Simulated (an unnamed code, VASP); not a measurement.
# AlRu: VASP beside the unnamed code, part 2 of 2

One calculation is typed for both programs; each brings its own data sets. How far apart do they land? The structure shown is the end of the unnamed-code relaxation below.

VASP 6.6.1 and the unnamed code.

So far: Starting point; the unnamed code: relaxation, LDA; VASP: single point, LDA, pair 1; Side by side; VASP: single point, LDA, pair 2.

## (6) VASP: single point, LDA, pair 2 (continued)

Level of this step: LDA; plane waves and PAW (Al, Ru_pv) (VASP).

Numbers of over 12 decimals in the logs are rounded to 6 here.

OUTCAR, selected parts (step 6):

```text
  Total        0.1028332      0.1028332      0.5069545      0.0000000      0.0000000      0.0000000
  in kB        6.4163181      6.4163181     31.6316340      0.0000000      0.0000000      0.0000000
  external PRESSURE =      14.8214234 kB  Pullay stress =       0.0000000 kB

 POSITION                                       TOTAL-FORCE (eV/Angst)
 -----------------------------------------------------------------------------------
      0.00000      0.00000      0.00000         0.000000      0.000000      0.000000
      1.48167      1.48167      1.46205         0.000000      0.000000      0.000000
 -----------------------------------------------------------------------------------
    total drift:                                0.000000     -0.000000     -0.000000

  FREE ENERGIE OF THE ION-ELECTRON SYSTEM (eV)
  ---------------------------------------------------
  free  energy   TOTEN  =       -16.1781706737 eV

  energy  without entropy=      -16.1768221497  energy(sigma->0) =      -16.17772117

[... 1 part as in an earlier step ...]

[... 2 further parts left out ...]
[key lines of the parts left out:]
E-fermi :  11.1346
```

The run ends at a pressure of 1.48 GPa.

## (7) Comparison

What differs besides the data sets and the points named for the pairs above, as far as they apply: the data sets hold 19 valence electrons in the unnamed code (on its PAW soft_1 files) and 17 in VASP. Total energies have different zeros and are not compared.

Both answers:

```tsv
quantity	unnamed code	VASP	difference
pressure (GPa)	0.84	1.48	-0.64
```

## (8) the unnamed code: relaxation, LDA

This run makes the geometry at which the two programs are then compared. The cell compared in this pair holds 25.59 Å³, against 25.68 Å³ for the pair before.

The structure compared here is the end of the unnamed-code relaxation.

input.yaml

```yaml
crystal:
  lattice:
    - [2.9633484236, 0.0, 0.0]
    - [0.0, 2.9633484236, 0.0]
    - [0.0, 0.0, 2.8945655952]
  atoms:
    - { symbol: Al, position: [0.0, 0.0, 0.0] }
    - { symbol: Ru, position: [0.5, 0.5, 0.5] }
kpoints:
  mp_grid: { grid: [16, 16, 16] }
hamiltonian:
  xc: lda
  pseudopotentials: { kind: paw, paw: { folder: soft_1 }, xc_functional: pbe }
scf:
  occupations: { method: methfessel_paxton, width: 0.2 }
output:
  forces: true
  stress: true
  eigenvalues: true
relax:
  adjacent_minimum: "off"
  f_tol: 0.001
  max_steps: 60
  cell: { stress_tol: 0.01, fix: [c, angles] }
```

Command:

```sh
$ dft run input.yaml --threads 4 --pin off --max-ram 10240MiB --backend cpu --events-out ev --progress --plain --runs-dir out
```

What it wrote:

```text
[...]
Crystal: 2 atoms, lattice volume = 25.418 Å³
Basis set: ecut = 420 eV, 477 PW (Γ)
Bands: 14, of which v1, the nominal top of the filled ones, is band 10 counted from 1 (9 counted from 0)
Symmetry: 16 space group operations
[...]
k-points: 405 of 4096
[...]
k-point 404: bands = [... 6 lower, 11.7806, 18.2397, 18.4452, 19.3850, 20.7801, 20.7801, 20.9616, 25.3574]
--- Relaxed structure (3 steps of the walk, 3 accepted, 1 SCFs on fresh bases) ---
[...]
cell:  # Å, volume = 25.5893 Å³
    - [2.973291, 0, 0]
    - [0, 2.973291, 0]
    - [0, 0, 2.8945655952]
  atoms:
    - { symbol: Al, position: [0, 0, 0] }
    - { symbol: Ru, position: [0.500000, 0.500000, 0.5] }
[key lines of the parts left out:]
SCF converged after 5 iterations
Free energy (F): -6272.490070 eV
Fermi energy:    16.633429 eV
P = ⅓ Tr σ = 1.7261 GPa (17.261 kbar)
```

Wall time 8.1 s (4 threads of Arm Neoverse V1, shared host); peak memory 0.43 GiB.

## (9) VASP: single point, LDA, pair 3

The same cell, functional (in two slightly different forms), mesh and smearing now go to VASP, with its own data sets.

INCAR

```
SYSTEM = AlRu
PREC = Accurate
ENCUT = 500
EDIFF = 1E-06
NELM = 120
ISMEAR = 1
SIGMA = 0.2
LREAL = .FALSE.
ALGO = Normal
GGA = CA
NBANDS = 14
LASPH = .TRUE.
LORBIT = 11
LWAVE = .FALSE.
LCHARG = .FALSE.
ISIF = 2
GGA_COMPAT = .FALSE.
KPAR = 2
```

POSCAR

```
AlRu
1.0
    2.9732913917      0.0000000000      0.0000000000
    0.0000000000      2.9732913917      0.0000000000
    0.0000000000      0.0000000000      2.8945655952
Al Ru
1 1
Direct
    0.0000000000      0.0000000000      0.0000000000
    0.5000000000      0.5000000000      0.5000000000
```

KPOINTS

```
Automatic mesh
0
Gamma
16 16 16
0 0 0
```

PAW data sets: Al and Ru_pv (LDA family, release 64).

Command:

```sh
$ mpirun -np 2 vasp_std
```

What it wrote:

```text
[... set-up lines as in an earlier step ...]
 entering main loop
       N       E                     dE             d eps       ncg     rms          rms(c)
DAV:   1     0.112648600041E+03    0.11265E+03   -0.93102E+03 11684   0.111E+03
DAV:   2    -0.149688861537E+02   -0.12762E+03   -0.12183E+03 12552   0.318E+02
DAV:   3    -0.168582991280E+02   -0.18894E+01   -0.18796E+01 13734   0.410E+01
DAV:   4    -0.168724324725E+02   -0.14133E-01   -0.14130E-01 14502   0.359E+00
[...]
DAV:  10    -0.161715432541E+02    0.17206E-04   -0.38671E-05 13694   0.741E-02    0.150E-02
DAV:  11    -0.161715421733E+02    0.10808E-05   -0.46130E-06 14604   0.262E-02    0.677E-03
DAV:  12    -0.161715420906E+02    0.82702E-07   -0.10557E-07  9744   0.327E-03
   1 F= -.16171542E+02 E0= -.16171103E+02  d E =-.131592E-02
```

Hardware: 2 MPI ranks of Intel Xeon Platinum 8375C at 2.90GHz (Ice Lake), shared host.

From OUTCAR (step 9):

```text
  Total        0.1020546      0.1020546      0.9335159      0.0000000     -0.0000000      0.0000000
  in kB        6.3897648      6.3897648     58.4485777      0.0000000     -0.0000000      0.0000000
  external PRESSURE =      23.7427024 kB  Pullay stress =       0.0000000 kB

 POSITION                                       TOTAL-FORCE (eV/Angst)
 -----------------------------------------------------------------------------------
      0.00000      0.00000      0.00000         0.000000      0.000000      0.000000
      1.48665      1.48665      1.44728         0.000000      0.000000      0.000000
 -----------------------------------------------------------------------------------
    total drift:                                0.000000     -0.000000     -0.000000

  FREE ENERGIE OF THE ION-ELECTRON SYSTEM (eV)
  ---------------------------------------------------
  free  energy   TOTEN  =       -16.1715420906 eV

  energy  without entropy=      -16.1702261733  energy(sigma->0) =      -16.17110345

[... 1 part as in an earlier step ...]

[... 2 further parts left out ...]
[key lines of the parts left out:]
E-fermi :  11.1891
```

The run ends at a pressure of 2.37 GPa.

## (10) Side by side

What differs besides the data sets and the points named for the pairs above, as far as they apply: the data sets hold 19 valence electrons in the unnamed code (on its PAW soft_1 files) and 17 in VASP. Total energies have different zeros and are not compared.

Both answers:

```tsv
quantity	unnamed code	VASP	difference
pressure (GPa)	1.73	2.37	-0.65
```

## (11) Outcome

```
difference in pressure (single point, LDA, pair 1) : -0.67 GPa
difference in pressure (single point, LDA, pair 2) : -0.64 GPa
difference in pressure (single point, LDA, pair 3) : -0.65 GPa
```

In words: The difference in pressure is -0.67 GPa (single point, LDA, pair 1), within the 1 GPa picked in this series as the mark of a large difference. The data sets hold unlike numbers of valence electrons (19 in the unnamed code and 17 in VASP), so part of the differences may come from the potentials. 5 further pairs of this series are not shown here. Such differences can come from data sets, numerical settings and the points named under the comparisons, not from the functional's error against experiment.

[Lines on the potential files, build, host, timing and source positions are cut from VASP's logs without a mark.]

[Logs are printed without paths, hosts, clocks, repeated set-up lines and the standing remarks that a program may print on its own settings, such as how far it seeks lower states.]

[Hosts, paths, dates, database ids (printed as entryN), source tags and the programs' standing remarks are cut or masked in the printed files.]

[VASP runs that did not converge can be left out without a line of their own.]
